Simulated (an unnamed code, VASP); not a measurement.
# CrTe: VASP beside the unnamed code, part 2 of 2

Aim: how closely do two programs agree when they are given the same cell, functional and k mesh? The cell is taken from a series of VASP runs on this material, whose earlier steps may have relaxed, scaled or displaced it; both programs get it as it stands.

VASP 6.6.1 and the unnamed code.

So far: Set-up; VASP: relaxation of cell and atoms, PBEsol.

In doubt: warnings of the run leave room for a lower electronic state (step 3), so energies may not be the lowest and differences between runs may mislead.

## Step 3: unnamed code: relaxation of cell and atoms, PBEsol

Level of this step: the unnamed code beside VASP: Kohn-Sham DFT, plane waves, PBEsol (unnamed code).

The unnamed code runs on its default PAW (the set named soft_2) files.

The same cell, functional, mesh and smearing now go to the unnamed code, which takes its cutoff from its data sets.

Contents of input.yaml:

```yaml
crystal:
  lattice:
    - [4.028473127, 0.0, 0.0]
    - [-2.0142365635, 3.4887600664, 0.0]
    - [0.0, 0.0, 5.9243313818]
  atoms:
    - { symbol: Te, position: [0.6666666667, 0.3333333333, 0.75] }
    - { symbol: Te, position: [0.3333333333, 0.6666666667, 0.25] }
    - { symbol: Cr, position: [0.0, 0.0, 0.5], spin: 3.0 }
    - { symbol: Cr, position: [0.0, 0.0, 0.0], spin: 3.0 }
hamiltonian:
  xc: pbesol
  pseudopotentials: { kind: paw }
magnetization:
  spin_polarized: true
kpoints:
  mp_grid: { grid: [10, 10, 6] }
scf:
  occupations: { method: gaussian, width: 0.05 }
relax:
  f_tol: 0.01
  max_steps: 60
  cell: { stress_tol: 0.05 }
output:
  forces: true
  stress: true
  write_density: true
  write_potential: true
  elf: true
  volumetric_format: npy
```

Launch:

```bash
> dft run input.yaml --threads 4 --pin off --max-ram 9216MiB --backend cpu --events-out ev --progress --plain --runs-dir out
```

Numbers of over 12 decimals in the logs are rounded to 6 here.

What it wrote:

```text
Engine: dft, aarch64-unknown-linux-gnu
Pseudopotentials: kind: paw
Pseudopotential: Te, paw, valence charge 16, recommended cutoff 420 eV (normal), Te.paw
Pseudopotential: Cr, paw, valence charge 14, recommended cutoff 420 eV (normal), Cr.paw
Functional definition: PBEsol
  exchange = pbesol_x
  correlation = pbesol_c
Crystal: 4 atoms, lattice volume = 83.263 Å³
Basis set: ecut = 420 eV, 1627 PW (Γ), exchange–correlation on 54×54×80 points (8 copies of the dense FFT grid, shifted against one another)
Bands: 40, of which v1, the nominal top of the filled ones, is band 30 counted from 1 (29 counted from 0)
Symmetry: 24 space group operations
Space group: P63/mmc (ITA 194), of the structure as read, at distance tolerance 4.4e-5 Å
Magnetic group: BNS 194.263 (UNI 1493), of the structure as read, at distance tolerance 4.4e-5 Å
k-points: 56 of 600
Non-local potential: Te, projectors of the file, l = 0: 2, l = 1: 2, l = 2: 2, l = 3: 2
Non-local potential: Cr, projectors of the file, l = 0: 3, l = 1: 2, l = 2: 3, l = 3: 1
PAW form: soft (Blöchl's): semilocal exchange-correlation on the pseudo side does not see the compensation charge
PAW frozen core: Te, regenerated for the run's functional, and the local potential with it (the file was generated under x = pbe(κ = 0.804, μ = 0.219515), c = pbe(β = 0.066725))
PAW frozen core: Cr, regenerated for the run's functional, and the local potential with it (the file was generated under x = pbe(κ = 0.804, μ = 0.219515), c = pbe(β = 0.066725))
PAW one-centre angular grid: Te, 590 points (default); XC on 64 Gauss nodes
PAW one-centre angular grid: Cr, 590 points (default); XC on 64 Gauss nodes
Initial density: superposition of atomic densities (chi_scale 0.1, normalization cell)
Starting moments: Σ|m| = 6 μB on 2 of 4 sites
Initial wavefunctions: pseudopotential atomic-orbital guess
Functional: x = pbesol(κ = 0.804, μ = 0.123457), c = pbesol(β = 0.046)
SCF iter   1: F=—  HF=-20502.313528 eV  |F-HF|=—  |Δ(HF+E_count)|=         —  Δρ=4.22e-2 (↑4.22e-2 ↓4.10e-2)  dr2=5.56e0  dr2_m=8.02e-2  M=5.828 μB ∫|m|=6.009 μB  β_m=0.30  ethr=3.10e-3  ⟨swp⟩=6.6  Hψ=17524  notcnv=0
Mixer restart at iter 1: flushing history
preconditioner: auto → Kerker (q_TF=auto, 2.583 Å⁻¹)  [metal: Δε(μ)=0.017 eV  Ē_g=7.620 eV  σ=0.050 eV  W_gap=0.19  n_scr=22 (ndim 8)  ℏωp=19.9 eV  f_vac=0.000  D(μ)=2.64/eV (n_scr^D=22)]
spin=Collinear: Kerker preconditioning applied to the charge; magnetization (m = ρ↑ − ρ↓) channel mixes plain (no charge-response kernel on spin).
SCF iter   2: F=—  HF=-20501.346693 eV  |F-HF|=—  |Δ(HF+E_count)|=   9.67e-1  Δρ=2.75e-2 (↑1.55e-2 ↓2.75e-2)  dr2=1.29e0  dr2_m=1.14e-1  M=5.957 μB ∫|m|=6.187 μB  β_m=0.42  ethr=3.10e-3  ⟨swp⟩=2.6  Hψ=7407  notcnv=0  defer=318
SCF iter   3: F=—  HF=-20501.038301 eV  |F-HF|=—  |Δ(HF+E_count)|=   3.08e-1  Δρ=1.40e-2 (↑1.39e-2 ↓1.40e-2)  dr2=1.16e-1  dr2_m=1.12e-1  M=6.123 μB ∫|m|=6.420 μB  β_m=0.71  ethr=2.15e-3  ⟨swp⟩=2.0  Hψ=5812  notcnv=0  defer=318
SCF iter   4: F=—  HF=-20501.178484 eV  |F-HF|=—  |Δ(HF+E_count)|=         —  Δρ=1.86e-2 (↑1.86e-2 ↓1.01e-2)  dr2=7.11e-2  dr2_m=1.55e-1  M=6.725 μB ∫|m|=7.142 μB  β_m=0.71  ethr=1.93e-4  ⟨swp⟩=2.2  Hψ=9290  notcnv=0  defer=304
Mixer restart at iter 4: flushing history
SCF iter   5: F=—  HF=-20501.147627 eV  |F-HF|=—  |Δ(HF+E_count)|=   3.09e-2  Δρ=3.40e-3 (↑2.06e-3 ↓3.40e-3)  dr2=4.48e-3  dr2_m=4.13e-3  M=6.697 μB ∫|m|=7.114 μB  β_m=0.74  ethr=1.18e-4  ⟨swp⟩=2.4  Hψ=8653  notcnv=0  defer=304
SCF iter   6: F=—  HF=-20501.147451 eV  |F-HF|=—  |Δ(HF+E_count)|=   1.76e-4  Δρ=3.83e-3 (↑3.83e-3 ↓1.34e-3)  dr2=6.63e-3  dr2_m=4.79e-3  M=6.747 μB ∫|m|=7.183 μB  β_m=0.72  ethr=7.46e-6  ⟨swp⟩=2.0  Hψ=8906  notcnv=0  defer=303
SCF iter   7: F=—  HF=-20501.144613 eV  |F-HF|=—  |Δ(HF+E_count)|=   2.84e-3  Δρ=5.95e-4 (↑5.95e-4 ↓2.92e-4)  dr2=5.59e-4  dr2_m=3.94e-5  M=6.735 μB ∫|m|=7.169 μB  β_m=0.86  ethr=7.46e-6  ⟨swp⟩=2.1  Hψ=8581  notcnv=0  defer=301
SCF iter   8: F=—  HF=-20501.144906 eV  |F-HF|=—  |Δ(HF+E_count)|=   2.93e-4  Δρ=1.35e-4 (↑1.22e-4 ↓1.35e-4)  dr2=9.14e-5  dr2_m=2.02e-7  M=6.739 μB ∫|m|=7.175 μB  β_m=0.93  ethr=9.31e-7  ⟨swp⟩=2.1  Hψ=5853  notcnv=0  defer=297
SCF iter   9: F=—  HF=-20501.144896 eV  |F-HF|=—  |Δ(HF+E_count)|=   9.83e-6  Δρ=7.95e-5 (↑7.95e-5 ↓4.57e-5)  dr2=1.52e-5  dr2_m=3.17e-7  M=6.741 μB ∫|m|=7.177 μB  β_m=0.96  ethr=1.52e-7  ⟨swp⟩=2.0  Hψ=5745  notcnv=0  defer=297
SCF iter  10: F=—  HF=-20501.144901 eV  |F-HF|=—  |Δ(HF+E_count)|=   4.71e-6  Δρ=3.66e-5 (↑3.66e-5 ↓2.33e-5)  dr2=4.41e-6  dr2_m=4.53e-8  M=6.740 μB ∫|m|=7.177 μB  β_m=0.94  ethr=2.53e-8  ⟨swp⟩=2.2  Hψ=5368  notcnv=0  defer=295
SCF iter  11: F=—  HF=-20501.144901 eV  |F-HF|=—  |Δ(HF+E_count)|=   3.06e-7  Δρ=1.90e-5 (↑1.90e-5 ↓7.93e-6)  dr2=8.25e-7  dr2_m=3.49e-8  M=6.740 μB ∫|m|=7.176 μB  β_m=0.97  ethr=7.35e-9  ⟨swp⟩=2.0  Hψ=5517  notcnv=0  defer=295
SCF iter  12: F=—  HF=-20501.144901 eV  |F-HF|=—  |Δ(HF+E_count)|=   2.71e-8  Δρ=3.76e-6 (↑3.76e-6 ↓1.63e-6)  dr2=2.56e-8  dr2_m=2.06e-9  M=6.740 μB ∫|m|=7.176 μB  β_m=0.98  ethr=1.38e-9  ⟨swp⟩=1.8  Hψ=5247  notcnv=0  defer=295
SCF iter  13: F=-20501.144901 eV  HF=-20501.144901 eV  |F-HF|=7.20e-9  |Δ(HF+E_count)|=  5.31e-10  Δρ=1.69e-6 (↑1.69e-6 ↓9.00e-7)  dr2=7.96e-9  dr2_m=1.31e-10  M=6.740 μB ∫|m|=7.176 μB  ethr=4.27e-11  ⟨swp⟩=5.5  Hψ=22076  notcnv=0
SCF 1 converged in 13 iterations: F = -20501.144901 eV  dr2 = 7.96e-9
  greatest PAW one-centre occupation: 1.000 electrons in one spin orbital (limit 2), on the Cr atom at site 2 (counted from 0), in its partial waves of l = 0
relax step   1: F+E_penalty+E_count = -20501.14490125 eV  Δ(F+E_penalty+E_count) = +0.000e0 eV  max|allowed force component| = 1.619e-17 eV/Å  Δτ_max = 0.0000 Å  P = +0.129 GPa  Ω = 83.263 Å³  (13 SCF iters, dr2 threshold 1.00e-7 eV, accepted)
[...]
relax step   2: F+E_penalty+E_count = -20501.14493878 eV  Δ(F+E_penalty+E_count) = -3.753e-5 eV  max|allowed force component| = 5.204e-18 eV/Å  Δτ_max = 0.0000 Å  P = -0.052 GPa  Ω = 83.496 Å³  energy of the carried Pulay correction = -6.564e-5 eV  (7 SCF iters, dr2 threshold 7.37e-8 eV, accepted)
[...]
relax step   3: F+E_penalty+E_count = -20501.14496953 eV  Δ(F+E_penalty+E_count) = -3.075e-5 eV  max|allowed force component| = 1.388e-17 eV/Å  Δτ_max = 0.0000 Å  P = -0.003 GPa  Ω = 83.428 Å³  energy of the carried Pulay correction = -4.658e-5 eV  (7 SCF iters, dr2 threshold 7.22e-9 eV, accepted)
[...]
relax step   4: F+E_penalty+E_count = -20501.14501542 eV  Δ(F+E_penalty+E_count) = -4.589e-5 eV  max|allowed force component| = 1.590e-17 eV/Å  Δτ_max = 0.0000 Å  P = -0.002 GPa  Ω = 83.428 Å³  stress off target by 6.73e-3 GPa  SCF on the basis re-selected at this cell (its energy is not comparable with the rows above)  (6 SCF iters)
basis re-selected at this cell: Δ(F+E_penalty+E_count) = -4.589e-5 eV, ΔP = +0.001 GPa vs the last step (what re-selecting the basis moved, of the pressure what is left beyond the Pulay correction that the steps carried, after the strain that the cell walked since its last selection, with what the two solves' SCF thresholds leave and, on support functions, any second-order correction that the steps lacked; it is no m [...]
WARN: an SCF from antiferromagnetic starting moments (0.00, 0.00, -3.21, 3.21 Bohr magnetons, atom by atom) was not made, by what the run has read of turns of its moments that order reads lower: the deck asks for what bars it, or types moments that do (magnetization.spin_polarized, in the input reference, names some of the keys), or the run goes by scf.lower_state_search: light, the default, which as a rule tries one only behind a close that has lost an order of both signs, or on which an open d or half-filled 4f shell of a PAW file has lost a moment that was set nearer to Hund's than to what is left; [rest of the remark cut]
SCF converged after 6 iterations
Magnetization: 6.7482 μB (33.3741 up, 26.6259 down)
Absolute magnetization: 7.1952 μB (∫|ρ↑−ρ↓|, with the PAW one-centre terms)
Spin contamination: 0.1518 ħ² per cell (⟨S²⟩ above its minimum at these occupations)
Per-site moments (μB) at R_I (Å): [(-0.079573, 1.138281), (-0.079573, 1.138281), (3.161866, 1.138281), (3.161866, 1.138281)]
Free energy (F): -20501.145015 eV
Harris-Foulkes:  -20501.145015 eV  (|F-HF|=1.46e-11)
Internal energy: -20501.139916 eV  (E = F + TS)
E sigma→0 (E₀):  -20501.142466 eV
Entropy (-TS):   -0.005100 eV (-1.275 meV/atom)
Fermi energy:    13.559343 eV
--- Per-component energies (eV) ---
  E_band       = -841.455332
  E_kinetic    = 1051.811114
  E_local      = -5212.145088  (includes V_loc(G=0)·N_el)
  E_nonlocal   = -442.122211
  E_hartree    = 2788.853253
  E_xc         = -522.876933
  E_vxc        = -562.140449  (∫ρ·V_xc dr)
  E_paw        = -11515.035196  (= ΣΔE_a)
  E_vpaw       = -1254.565356  (= ΣTr[D̂ρ^β])
  E_aug_tail   = 0.000367  (compensation charges beyond the density's cutoff)
  E_ewald      = -6650.694852
  E_core_change = 1.069629  (= ΣΔE_core)
  E_smearing   = -0.005100  (= −TS)
  E_closure    = 0.000000  (closes the sum)
  Σ components = -20501.145015   (vs F -20501.145015, Δ=0.00e0)
--- Forces (eV/Å), atoms counted from 1 ---
  atom   1  Te     0.00000000     0.00000000     0.00000000
  atom   2  Te    -0.00000000    -0.00000000    -0.00000000
  atom   3  Cr     0.00000000    -0.00000000     0.00000000
  atom   4  Cr     0.00000000     0.00000000     0.00000000
  max |Σ_I F_I| component: 4.63e-18 eV/Å
--- Stress (GPa, compression-positive) ---
       -0.000172       0.000000       0.000000
       -0.000000      -0.000172       0.000000
        0.000000       0.000000      -0.006728
  P = ⅓ Tr σ = -0.0024 GPa (-0.024 kbar)
--- Band table (eV; the first three rows and the last of 112) ---
  k-point 0 ↑: bands = [... 26 lower, 11.5917, 11.5917, 12.3052, 12.3052, 12.5454, 12.5454, 13.5233, 13.8613, ... 6 higher]
  k-point 1 ↑: bands = [... 26 lower, 11.2960, 11.2960, 12.1627, 12.1627, 12.9327, 13.0959, 13.0959, 13.5442, ... 6 higher]
  k-point 2 ↑: bands = [... 26 lower, 11.4570, 11.4570, 11.9490, 11.9490, 12.2147, 12.9313, 13.8896, 13.8896, ... 6 higher]
  k-point 55 ↓: bands = [... 26 lower, 14.2971, 14.2971, 14.5685, 14.5685, 15.1120, 15.1120, 15.4540, 15.4540, ... 6 higher]
--- Relaxed structure (3 steps of the walk, 3 accepted, 1 SCFs on fresh bases) ---
  F+E_penalty+E_count = -20501.14501542 eV   max|allowed force component| = 1.590e-17 eV/Å   (the final SCF, on the basis selected at the relaxed cell)
  cell:  # Å, volume = 83.4279 Å³
    - [4.034025, 0, 0]
    - [-2.017012, 3.493568, 0]
    - [0, 0, 5.919750]
  atoms:
    - { symbol: Te, position: [0.666667, 0.333333, 0.75] }
    - { symbol: Te, position: [0.333333, 0.666667, 0.25] }
    - { symbol: Cr, position: [0, 0, 0.5] }
    - { symbol: Cr, position: [0, 0, 0] }
```

Wall time 40 s (4 threads of Arm Neoverse N1, shared host); peak memory 0.6 GiB.

## Step 4: Differences

Known differences besides the potentials themselves: both relaxations stop at a tolerance, which leaves soft axes loose, and VASP keeps its plane-wave basis; the data sets hold 60 valence electrons in the unnamed code (default PAW (the set named soft_2) files) and 36 in VASP; the cutoff is 420 eV in the unnamed code and 450 eV in VASP; the unnamed code makes its cores anew for this functional, VASP keeps those of its PBE data sets; the unnamed code adds a Pulay correction to the stress that steers its cell, VASP none; site moments are counted in spheres of each program's own size. Total energies have different zeros and are not compared.

Compared:

```
                                         quantity  unnamed  VASP  difference
                                      volume (Å³)   83.43  83.21     +0.26 %
edge a after relaxation, in the typed setting (Å)   4.034  4.033     +0.02 %
edge c after relaxation, in the typed setting (Å)   5.920  5.907     +0.21 %
                                total moment (μB)    6.75   6.73       +0.02
                               moment on Cr3 (μB)    3.16   3.19       -0.03
                               moment on Cr4 (μB)    3.16   3.19       -0.03
                               moment on Te1 (μB)   -0.08  -0.10       +0.02
                               moment on Te2 (μB)   -0.08  -0.10       +0.02
```

VASP's last cycles still show a density residual of 2e-03, so its state may not be settled. The walks stopped with 0.00 GPa left in the unnamed code and -0.01 GPa in VASP; each walk ends within a tolerance, so the volume difference is uncertain by about these residues over the bulk modulus, most in soft cells.

## Step 5: VASP: single point, HSE06

A single point gives forces, pressure and levels at one fixed geometry, so differences don't come from the geometry; what else differs is listed under the comparison. The cell compared in this pair holds 85.25 Å³, against 83.26 Å³ for the pair before.

The run reads the wave functions of an earlier VASP run, which isn't shown here.

Contents of INCAR:

```
SYSTEM = CrTe
PREC = Accurate
ENCUT = 400
EDIFF = 1E-07
NELM = 200
ISMEAR = 0
SIGMA = 0.05
LREAL = .FALSE.
ALGO = Normal
LHFCALC = .TRUE.
AEXX = 0.25
GGA = PE
HFSCREEN = 0.2
LASPH = .TRUE.
NBANDS = 31
ISPIN = 2
MAGMOM = 0 0 3.6 3.6
LMAXMIX = 4
PRECFOCK = Fast
LORBIT = 11
LWAVE = .FALSE.
LCHARG = .FALSE.
KPAR = 8
```

Contents of POSCAR:

```
CrTe
1.0
    3.9810000000      0.0000000000      0.0000000000
   -1.9905000000      3.4476471325      0.0000000000
    0.0000000000      0.0000000000      6.2110000000
Te Cr
2 2
Direct
    0.6666666667      0.3333333333      0.7500000000
    0.3333333333      0.6666666667      0.2500000000
    0.0000000000      0.0000000000      0.5000000000
    0.0000000000      0.0000000000      0.0000000000
```

Contents of KPOINTS:

```
Automatic mesh
0
Gamma
7 7 4
0 0 0
```

PAW data sets: Te and Cr_pv (PBE family, release 64).

Launch:

```bash
> mpirun -np 8 vasp_std
```

What it wrote:

```text
[banner, memory and clock lines left out]
running    8 mpi-ranks, on    1 nodes
[...]
[... a notice as in an earlier step ...]

 LDA part: xc-table for (Slater+PW92), standard interpolation
 found WAVECAR, reading the header
 POSCAR, INCAR and KPOINTS ok, starting setup
[...]
reading WAVECAR
 the WAVECAR file was read successfully
 initial charge from wavefunction
 entering main loop
       N       E                     dE             d eps       ncg     rms          rms(c)
DAV:   1    -0.350646146486E+02   -0.35065E+02   -0.27195E+00  3498   0.105E+01    0.167E+01
DAV:   2    -0.353003383082E+02   -0.23572E+00   -0.26228E-01  3640   0.333E+00    0.108E+01
DAV:   3    -0.353092905152E+02   -0.89522E-02   -0.70089E-02  3590   0.219E+00    0.663E+00
DAV:   4    -0.353115135786E+02   -0.22231E-02   -0.67112E-03  3626   0.403E-01    0.401E+00
[...]
DAV:  14    -0.353117419856E+02   -0.16710E-06   -0.45240E-08  2425   0.142E-03    0.254E-02
DAV:  15    -0.353117421127E+02   -0.12714E-06   -0.17516E-08  2041   0.880E-04    0.152E-02
DAV:  16    -0.353117421783E+02   -0.65604E-07   -0.80381E-09  2041   0.706E-04
   1 F= -.35311742E+02 E0= -.35311314E+02  d E =-.855917E-03  mag=     7.9998
```

From OUTCAR (step 5):

```text
 POSITION                                       TOTAL-FORCE (eV/Angst)
 -----------------------------------------------------------------------------------
      1.99050      1.14922      4.65825        -0.000000      0.000000      0.000000
     -0.00000      2.29843      1.55275         0.000000     -0.000000      0.000000
      0.00000      0.00000      3.10550        -0.000000      0.000000     -0.000000
      0.00000      0.00000      0.00000        -0.000000      0.000000     -0.000000
 -----------------------------------------------------------------------------------
    total drift:                                0.000000      0.000000     -0.000000

  FREE ENERGIE OF THE ION-ELECTRON SYSTEM (eV)
  ---------------------------------------------------
  free  energy   TOTEN  =       -35.3117421783 eV

  energy  without entropy=      -35.3108862611  energy(sigma->0) =      -35.31131422

 magnetization (x)
# of ion       s       p       d       tot
------------------------------------------
    1        0.004  -0.232   0.029  -0.199
    2        0.004  -0.232   0.029  -0.199
    3        0.048   0.040   3.783   3.872
    4        0.048   0.040   3.783   3.872
--------------------------------------------------
tot          0.105  -0.384   7.624   7.345

[... 3 further parts left out ...]
[key lines of the parts left out:]
E-fermi :   8.7397
```

## Step 6: unnamed code: single point, HSE06

The same cell, functional, mesh and smearing now go to the unnamed code, which takes its cutoff from its data sets.

The cell is taken from a series of VASP runs on this material, whose earlier steps may have relaxed, scaled or displaced it; both programs get it as it stands.

Contents of input.yaml:

```yaml
crystal:
  lattice:
    - [3.981, 0.0, 0.0]
    - [-1.9905, 3.4476471325, 0.0]
    - [0.0, 0.0, 6.211]
  atoms:
    - { symbol: Te, position: [0.6666666667, 0.3333333333, 0.75] }
    - { symbol: Te, position: [0.3333333333, 0.6666666667, 0.25] }
    - { symbol: Cr, position: [0.0, 0.0, 0.5], spin: 3.6 }
    - { symbol: Cr, position: [0.0, 0.0, 0.0], spin: 3.6 }
hamiltonian:
  xc: { exchange: pbe, correlation: pbe, exx: { coeff: 0.25, omega: 0.2 } }
  pseudopotentials: { kind: paw }
magnetization:
  spin_polarized: true
kpoints:
  mp_grid: { grid: [7, 7, 4] }
scf:
  occupations: { method: gaussian, width: 0.05 }
  n_extra_bands: 10
output:
  forces: true
  stress: true
  eigenvalues: true
```

Launch:

```bash
> dft run input.yaml --threads 4 --pin off --max-ram 9216MiB --backend cpu --events-out ev --progress --plain --runs-dir out
```

What it wrote:

```text
Warning: the band count 40 (scf.n_extra_bands) hosts the net moment |M| = 7.2000 μB (N_el = 60) but caps the reachable moment at 2·n_bands − N_el = 20.0000 μB, below the 41 bands that the automatic rule leaves for it — a moment growing past the seed, or the majority channel's smearing tail, pins there with fewer empty majority states than that count leaves; raise or omit scf.n_extra_bands unless the cap is intended
[...]
k-point 0 ↑: bands = [... 26 lower, 9.9451, 9.9451, 11.0369, 11.0369, 11.7384, 12.0107, 12.0107, 12.8363, ... 6 higher]
  k-point 1 ↑: bands = [... 26 lower, 9.7179, 9.7179, 10.4466, 10.4466, 11.3793, 11.6997, 12.9704, 12.9704, ... 6 higher]
  k-point 2 ↑: bands = [... 26 lower, 9.9992, 9.9992, 9.9992, 9.9992, 10.9023, 10.9023, 14.2374, 14.2374, ... 6 higher]
  k-point 23 ↓: bands = [... 26 lower, 15.5518, 15.5518, 16.4058, 16.4058, 17.1608, 17.1608, 17.4909, 17.4909, ... 6 higher]
[key lines of the parts left out:]
Magnetization: 8.0000 μB (34.0000 up, 26.0000 down)
Free energy (F): -20723.769000 eV
Fermi energy:    13.295635 eV
P = ⅓ Tr σ = 8.6574 GPa (86.574 kbar)
```

Run time: 3.4 min. Hardware: 4 threads; peak memory 3.2 GiB.

The run ends at a pressure of 8.66 GPa.

## Step 7: Side by side

What differs besides the data sets and the points named for the pairs above, as far as they apply: exact exchange at q = 0 is treated differently, which shows on coarse meshes; VASP keeps PBE cores, the unnamed code makes them for the functional; the cutoff is 420 eV in the unnamed code and 400 eV in VASP; VASP takes a coarser grid for exact exchange (PRECFOCK = Fast). Total energies have different zeros and are not compared.

The two programs side by side:

```
          quantity  unnamed  VASP  difference
 total moment (μB)    8.00   8.00        0.00
moment on Cr3 (μB)    3.83   3.87       -0.04
moment on Cr4 (μB)    3.83   3.87       -0.04
moment on Te1 (μB)   -0.16  -0.20       +0.04
moment on Te2 (μB)   -0.16  -0.20       +0.04
```

## Step 8: Outcome

```
difference in volume (relaxation of cell and atoms, PBEsol) : 0.26 %
difference in total moment (single point, HSE06)            : 2.0e-4 μB
```

The difference in volume is 0.26 % (relaxation of cell and atoms, PBEsol), within the 1.2 % picked in this series as the mark of a large difference, as far as the stopping tolerances let one tell. How closely two codes agree says nothing of how well the functional describes the real material.

[Lines on the potential files, build, host, timing and source positions are cut from VASP's logs without a mark.]

[Logs are printed without paths, hosts, clocks, repeated set-up lines and the standing remarks that a program may print on its own settings, such as how far it seeks lower states.]

[Hosts, paths, dates, database ids (printed as entryN), source tags and the programs' standing remarks are cut or masked in the printed files.]
